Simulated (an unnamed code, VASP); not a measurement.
# CuTe in two plane-wave programs, part 2 of 2

Wanted: the spread between two codes on one cell, functional and k mesh.

VASP 6.6.1 and the unnamed code.

So far: Starting point; VASP: single point, PBEsol.

**3. The unnamed code: single point, PBEsol**

Level of this step: the unnamed code beside VASP: Kohn-Sham DFT, plane waves, PBEsol (unnamed code).

The unnamed code runs on its default PAW (the set named soft_2) files.

The same cell, functional, mesh and smearing now go to the unnamed code, which takes its cutoff from its data sets.

input.yaml

```yaml
crystal:
  lattice:
    - [3.155, 0.0, 0.0]
    - [0.0, 4.092, 0.0]
    - [0.0, 0.0, 6.956]
  atoms:
    - { symbol: Te, position: [0.5, 0.5, 0.7787] }
    - { symbol: Te, position: [0.0, 0.0, 0.2213] }
    - { symbol: Cu, position: [0.5, 0.0, 0.5473], spin: 0.6 }
    - { symbol: Cu, position: [0.0, 0.5, 0.4527], spin: -0.6 }
hamiltonian:
  xc: pbesol
  pseudopotentials: { kind: paw }
magnetization:
  spin_polarized: true
kpoints:
  mp_grid: { grid: [8, 6, 4] }
scf:
  occupations: { method: gaussian, width: 0.05 }
  n_extra_bands: 7
output:
  forces: true
  stress: true
  eigenvalues: true
```

The run is started by

```
> dft run input.yaml --threads 2 --pin off --max-ram 4608MiB --backend cpu --events-out ev --progress --plain --runs-dir out
```

Numbers of over 12 decimals in the logs are rounded to 6 here.

The program printed:

```text
scf.n_extra_bands = 7 over 35 filled bands (N_el = 70.0): the run solves 42 bands
Engine: dft, x86_64-unknown-linux-gnu
Pseudopotentials: kind: paw
Pseudopotential: Te, paw, valence charge 16, recommended cutoff 420 eV (normal), Te.paw
Pseudopotential: Cu, paw, valence charge 19, recommended cutoff 420 eV (normal), Cu.paw
Functional definition: PBEsol
  exchange = pbesol_x
  correlation = pbesol_c
Crystal: 4 atoms, lattice volume = 89.804 Å³
Basis set: ecut = 420 eV, 1773 PW (Γ), exchange–correlation on 48×60×96 points (8 copies of the dense FFT grid, shifted against one another)
Bands: 42, of which v1, the nominal top of the filled ones, is band 35 counted from 1 (34 counted from 0)
Symmetry: 4 space group operations
Space group: Pmm2 (ITA 25), of the structure as read, at distance tolerance 4.5e-5 Å
Magnetic group: BNS 59.408 (UNI 506), of the structure as read, at distance tolerance 4.5e-5 Å
k-points: 60 of 192 (time reversal used)
Non-local potential: Te, projectors of the file, l = 0: 2, l = 1: 2, l = 2: 2, l = 3: 2
Non-local potential: Cu, projectors of the file, l = 0: 3, l = 1: 2, l = 2: 3, l = 3: 1
PAW form: soft (Blöchl's): semilocal exchange-correlation on the pseudo side does not see the compensation charge
PAW frozen core: Te, regenerated for the run's functional, and the local potential with it (the file was generated under x = pbe(κ = 0.804, μ = 0.219515), c = pbe(β = 0.066725))
PAW frozen core: Cu, regenerated for the run's functional, and the local potential with it (the file was generated under x = pbe(κ = 0.804, μ = 0.219515), c = pbe(β = 0.066725))
PAW one-centre angular grid: Te, 590 points (default); XC on 64 Gauss nodes
PAW one-centre angular grid: Cu, 590 points (default); XC on 64 Gauss nodes
Initial density: superposition of atomic densities (chi_scale 0.1, normalization cell)
Starting moments: Σ|m| = 1.2 μB on 2 of 4 sites
Starting magnetic order: antiferromagnet; an inversion exchanges its spin sublattices: spin-degenerate at every k-point
Initial wavefunctions: pseudopotential atomic-orbital guess
Functional: x = pbesol(κ = 0.804, μ = 0.123457), c = pbesol(β = 0.046)
SCF iter   1: F=—  HF=-26982.578273 eV  |F-HF|=—  |Δ(HF+E_count)|=         —  Δρ=8.28e-2 (↑8.28e-2 ↓8.28e-2)  dr2=1.53e1  dr2_m=7.36e-1  M=-0.000 μB ∫|m|=0.379 μB  β_m=0.30  ethr=3.10e-3  ⟨swp⟩=7.0  Hψ=19965  notcnv=0  defer=12
preconditioner: auto → Kerker (q_TF=auto, 2.617 Å⁻¹)  [metal: Δε(μ)=0.024 eV  Ē_g=7.761 eV  σ=0.050 eV  W_gap=0.26  n_scr=24 (ndim 8)  ℏωp=22.8 eV  f_vac=0.047  D(μ)=2.14/eV (n_scr^D=12)]
spin=Collinear: Kerker preconditioning applied to the charge; magnetization (m = ρ↑ − ρ↓) channel mixes plain (no charge-response kernel on spin).
SCF iter   2: F=—  HF=-26981.233660 eV  |F-HF|=—  |Δ(HF+E_count)|=    1.34e0  Δρ=3.41e-2 (↑3.41e-2 ↓3.41e-2)  dr2=5.97e-1  dr2_m=7.42e-1  M=-0.000 μB ∫|m|=0.143 μB  β_m=0.30  ethr=3.10e-3  ⟨swp⟩=2.5  Hψ=10868  notcnv=0  defer=300
SCF iter   3: F=—  HF=-26980.891949 eV  |F-HF|=—  |Δ(HF+E_count)|=   3.42e-1  Δρ=2.45e-2 (↑2.45e-2 ↓2.45e-2)  dr2=4.91e-1  dr2_m=3.79e-1  M=0.000 μB ∫|m|=0.133 μB  β_m=0.30  ethr=8.52e-4  ⟨swp⟩=2.2  Hψ=10632  notcnv=0  defer=296
SCF iter   4: F=—  HF=-26980.764388 eV  |F-HF|=—  |Δ(HF+E_count)|=   1.28e-1  Δρ=1.73e-2 (↑1.73e-2 ↓1.73e-2)  dr2=8.78e-2  dr2_m=2.27e-1  M=-0.000 μB ∫|m|=0.092 μB  β_m=0.30  ethr=7.01e-4  ⟨swp⟩=2.0  Hψ=7092  notcnv=0  defer=296
SCF iter   5: F=—  HF=-26980.785488 eV  |F-HF|=—  |Δ(HF+E_count)|=   2.11e-2  Δρ=1.54e-2 (↑1.54e-2 ↓1.54e-2)  dr2=2.30e-1  dr2_m=1.30e-1  M=0.000 μB ∫|m|=0.068 μB  β_m=0.30  ethr=1.25e-4  ⟨swp⟩=2.0  Hψ=10138  notcnv=0  defer=300
SCF iter   6: F=—  HF=-26980.766383 eV  |F-HF|=—  |Δ(HF+E_count)|=   1.91e-2  Δρ=9.57e-3 (↑9.57e-3 ↓9.57e-3)  dr2=2.95e-2  dr2_m=7.14e-2  M=-0.000 μB ∫|m|=0.055 μB  β_m=0.30  ethr=1.25e-4  ⟨swp⟩=2.1  Hψ=6408  notcnv=0  defer=300
Mixer restart at iter 6: flushing history
spin-set hold released at iteration 6 (site moments contracting): the magnetisation degrees of freedom join the quasi-Newton model from the next iteration; the mixer history was flushed
SCF iter   7: F=—  HF=-26980.768391 eV  |F-HF|=—  |Δ(HF+E_count)|=   2.01e-3  Δρ=7.05e-3 (↑7.05e-3 ↓7.05e-3)  dr2=5.82e-3  dr2_m=3.96e-2  M=0.000 μB ∫|m|=0.044 μB  β_m=0.60  ethr=4.21e-5  ⟨swp⟩=2.0  Hψ=6770  notcnv=0  defer=300
SCF iter   8: F=—  HF=-26980.788851 eV  |F-HF|=—  |Δ(HF+E_count)|=   2.05e-2  Δρ=4.88e-3 (↑4.87e-3 ↓4.88e-3)  dr2=4.78e-2  dr2_m=4.57e-3  M=-0.000 μB ∫|m|=0.017 μB  β_m=0.52  ethr=8.32e-6  ⟨swp⟩=2.0  Hψ=9964  notcnv=0  defer=298
SCF iter   9: F=—  HF=-26980.777137 eV  |F-HF|=—  |Δ(HF+E_count)|=   1.17e-2  Δρ=8.31e-4 (↑8.31e-4 ↓8.31e-4)  dr2=1.97e-3  dr2_m=6.27e-6  M=0.000 μB ∫|m|=0.003 μB  β_m=0.70  ethr=8.32e-6  ⟨swp⟩=2.0  Hψ=10248  notcnv=0  defer=298
SCF iter  10: F=—  HF=-26980.776727 eV  |F-HF|=—  |Δ(HF+E_count)|=   4.10e-4  Δρ=2.45e-4 (↑2.45e-4 ↓2.39e-4)  dr2=3.99e-4  dr2_m=2.22e-6  M=-0.000 μB ∫|m|=0.001 μB  β_m=0.85  ethr=2.81e-6  ⟨swp⟩=2.0  Hψ=6104  notcnv=0  defer=298
SCF iter  11: F=—  HF=-26980.776764 eV  |F-HF|=—  |Δ(HF+E_count)|=   3.71e-5  Δρ=2.93e-4 (↑2.92e-4 ↓2.93e-4)  dr2=3.99e-4  dr2_m=3.65e-8  M=-0.000 μB ∫|m|=0.000 μB  β_m=0.93  ethr=5.70e-7  ⟨swp⟩=1.0  Hψ=4743  notcnv=0  defer=298
SCF iter  12: F=—  HF=-26980.776786 eV  |F-HF|=—  |Δ(HF+E_count)|=   2.17e-5  Δρ=3.97e-4 (↑3.97e-4 ↓3.87e-4)  dr2=3.73e-4  dr2_m=2.07e-8  M=-0.000 μB ∫|m|=0.000 μB  β_m=0.60  ethr=5.70e-7  ⟨swp⟩=2.0  Hψ=6318  notcnv=0  defer=298
SCF iter  13: F=—  HF=-26980.776708 eV  |F-HF|=—  |Δ(HF+E_count)|=   7.72e-5  Δρ=5.09e-5 (↑4.19e-5 ↓5.09e-5)  dr2=6.86e-6  dr2_m=1.28e-7  M=-0.000 μB ∫|m|=0.000 μB  β_m=0.80  ethr=5.33e-7  ⟨swp⟩=2.0  Hψ=6256  notcnv=0  defer=298
SCF iter  14: F=—  HF=-26980.776711 eV  |F-HF|=—  |Δ(HF+E_count)|=   2.77e-6  Δρ=1.13e-5 (↑1.10e-5 ↓1.13e-5)  dr2=3.52e-7  dr2_m=2.00e-8  M=-0.000 μB ∫|m|=0.000 μB  β_m=0.88  ethr=9.79e-9  ⟨swp⟩=2.0  Hψ=6613  notcnv=0  defer=298
SCF iter  15: F=—  HF=-26980.776711 eV  |F-HF|=—  |Δ(HF+E_count)|=   4.37e-8  Δρ=2.81e-6 (↑1.70e-6 ↓2.81e-6)  dr2=1.63e-8  dr2_m=9.41e-10  M=-0.000 μB ∫|m|=0.000 μB  β_m=0.94  ethr=1.43e-10  ⟨swp⟩=10.3  Hψ=21660  notcnv=0
SCF iter  16: F=-26980.776711 eV  HF=-26980.776711 eV  |F-HF|=3.78e-10  |Δ(HF+E_count)|=   2.60e-9  Δρ=6.34e-7 (↑6.34e-7 ↓5.89e-7)  dr2=1.83e-9  dr2_m=6.06e-12  M=-0.000 μB ∫|m|=0.000 μB  ethr=2.32e-11  ⟨swp⟩=3.1  Hψ=12362  notcnv=0
SCF 1 converged in 16 iterations: F = -26980.776711 eV  dr2 = 1.83e-9
  greatest PAW one-centre occupation: 1.000 electrons in one spin orbital (limit 2), on the Cu atom at site 3 (counted from 0), in its partial waves of l = 0
WARN: the starting moments were not kept: the SCF closed with an absolute magnetisation of 4.3e-6 μB, where they sum to 1.2 μB in size (2 sites). That is at most 0.1 of that sum. Measured as dr2_m measures the in/out step, that magnetisation stands 1.7e-12 eV from none, at or under the dr2_threshold of 1.0e-7 eV: it is no larger than a step whose dr2_m would equal this threshold. The system may hold no moment; this S [...]
SCF converged after 16 iterations
Magnetization: -0.0000 μB (35.0000 up, 35.0000 down)
Absolute magnetization: 0.0000 μB (∫|ρ↑−ρ↓|, with the PAW one-centre terms)
Spin contamination: 0.0000 ħ² per cell (⟨S²⟩ above its minimum at these occupations)
Per-site moments (μB) at R_I (Å): [(-2.6579819641690986e-7, 1.073847), (2.5430681357655313e-7, 1.073847), (-6.450298576001068e-9, 1.073847), (-5.270432593904483e-10, 1.073847)]
Free energy (F): -26980.776711 eV
Harris-Foulkes:  -26980.776711 eV  (|F-HF|=3.78e-10)
Internal energy: -26980.774315 eV  (E = F + TS)
E sigma→0 (E₀):  -26980.775513 eV
Entropy (-TS):   -0.002396 eV (-0.599 meV/atom)
Fermi energy:    10.877997 eV
--- Per-component energies (eV) ---
  E_band       = -1396.075735
  E_kinetic    = 961.862351
  E_local      = -15236.632858  (includes V_loc(G=0)·N_el)
  E_nonlocal   = 178.262796
  E_hartree    = 7407.325872
  E_xc         = -423.329999
  E_vxc        = -437.179363  (∫ρ·V_xc dr)
  E_paw        = -12431.716164  (= ΣΔE_a)
  E_vpaw       = -1677.041110  (= ΣTr[D̂ρ^β])
  E_aug_tail   = 0.000170  (compensation charges beyond the density's cutoff)
  E_ewald      = -7437.708518
  E_core_change = 1.162035  (= ΣΔE_core)
  E_smearing   = -0.002396  (= −TS)
  E_closure    = -0.000000  (closes the sum)
  Σ components = -26980.776711   (vs F -26980.776711, Δ=0.00e0)
--- Forces (eV/Å), atoms counted from 1 ---
  atom   1  Te    -0.00000000     0.00000000    -0.28945805
  atom   2  Te     0.00000000     0.00000000     0.28945755
  atom   3  Cu    -0.00000000     0.00000000    -0.12132576
  atom   4  Cu     0.00000000     0.00000000     0.12132655
  max |Σ_I F_I| component: 2.86e-7 eV/Å
--- Stress (GPa, compression-positive) ---
       -2.909556       0.000000      -0.000000
        0.000000      -3.215530       0.000000
       -0.000000       0.000000      -2.202175
  P = ⅓ Tr σ = -2.7758 GPa (-27.758 kbar)
--- Band table (eV; the first three rows and the last of 120) ---
  k-point 0 ↑: bands = [... 31 lower, 9.1298, 9.9605, 11.1854, 12.4274, 12.7277, 13.3798, 14.1247, 14.6063, ... 3 higher]
  k-point 1 ↑: bands = [... 31 lower, 9.1298, 9.3594, 10.8283, 12.8628, 13.0811, 13.6607, 13.9198, 15.1986, ... 3 higher]
  k-point 2 ↑: bands = [... 31 lower, 8.9113, 9.1298, 10.4843, 13.0739, 13.3982, 13.6430, 13.9707, 15.3224, ... 3 higher]
  k-point 59 ↓: bands = [... 31 lower, 8.8070, 9.0022, 9.0022, 9.5024, 9.5024, 14.4179, 14.4179, 14.6189, ... 3 higher]
```

Run time: 23 s. Hardware: 2 threads of Intel Xeon Platinum 8488C (Sapphire Rapids), shared host; peak memory 0.61 GiB; 44 s of CPU time.

The column dr2 measures how far the density is from self-consistency, as an energy; F and HF (Harris–Foulkes) agree once it is small.

The run ends at a pressure of -2.78 GPa, with forces up to 0.29 eV/Å.

**4. Comparison**

Known differences besides the potentials themselves: the data sets hold 70 valence electrons in the unnamed code (default PAW (the set named soft_2) files) and 34 in VASP; the cutoff is 420 eV in the unnamed code and 400 eV in VASP; the unnamed code makes its cores anew for this functional, VASP keeps those of its PBE data sets. Total energies have different zeros and are not compared.

Both answers:

```
                                        quantity  unnamed  VASP  difference
                                  pressure (GPa)   -2.78  -2.89       +0.11
pressure without the unnamed code's Pulay correction (GPa)   -2.83  -2.89       +0.06
```

Forces (eV/Å; atoms numbered as in POSCAR):

```
atom       unnamed x, y, z          VASP x, y, z
 Te1  0.000, 0.000, -0.289  0.000, 0.000, -0.252
 Te2   0.000, 0.000, 0.289   0.000, 0.000, 0.252
 Cu3  0.000, 0.000, -0.121  0.000, 0.000, -0.119
 Cu4   0.000, 0.000, 0.121   0.000, 0.000, 0.119
```

The forces differ by 15 meV/Å r.m.s., which is 13.3 % of the r.m.s. force of 0.11 eV/Å (both taken over all components). The unnamed code's pressure holds a Pulay correction of 0.05 GPa; VASP's holds none.

**5. Other set-ups**

Further runs change the set-up of one program: the unnamed code's method, potentials or start, or VASP's data sets, cutoff or form of LDA. The table gives the unnamed code less VASP for each quantity, since a change that brings one quantity closer may part another.

```
                                        run  r.m.s. force difference (meV/Å)  pressure (GPa)  pressure without the unnamed code's Pulay correction (GPa)
                                   as above                               15            0.11                                             0.063
                       cores kept as stored                               14            0.13                                             0.077
norm-conserving potentials (cutoff 1252 eV)                               18           0.023
```

Wall times of the further runs, in the table's order: the unnamed code 23 s and the unnamed code 83 s, on 2 threads of Intel Xeon Platinum 8488C (Sapphire Rapids), shared host.

**6. Results**

- r.m.s. force difference (single point, PBEsol): 15 meV/Å

**Reading.** The r.m.s. force difference is 15 meV/Å (single point, PBEsol), beyond the 12 meV/Å picked in this series as the mark of a large difference. Single point, PBEsol, norm-conserving potentials (cutoff 1252 eV): the difference in pressure goes from 0.11 to 0.023 GPa. 2 further runs of this series are not shown here. How closely two codes agree says nothing of how well the functional describes the real material.

[Lines on the potential files, build, host, timing and source positions are cut from VASP's logs without a mark.]

[Logs are printed without paths, hosts, clocks, repeated set-up lines and the standing remarks that a program may print on its own settings, such as how far it seeks lower states.]

[Hosts, paths, dates, database ids (printed as entryN), source tags and the programs' standing remarks are cut or masked in the printed files.]
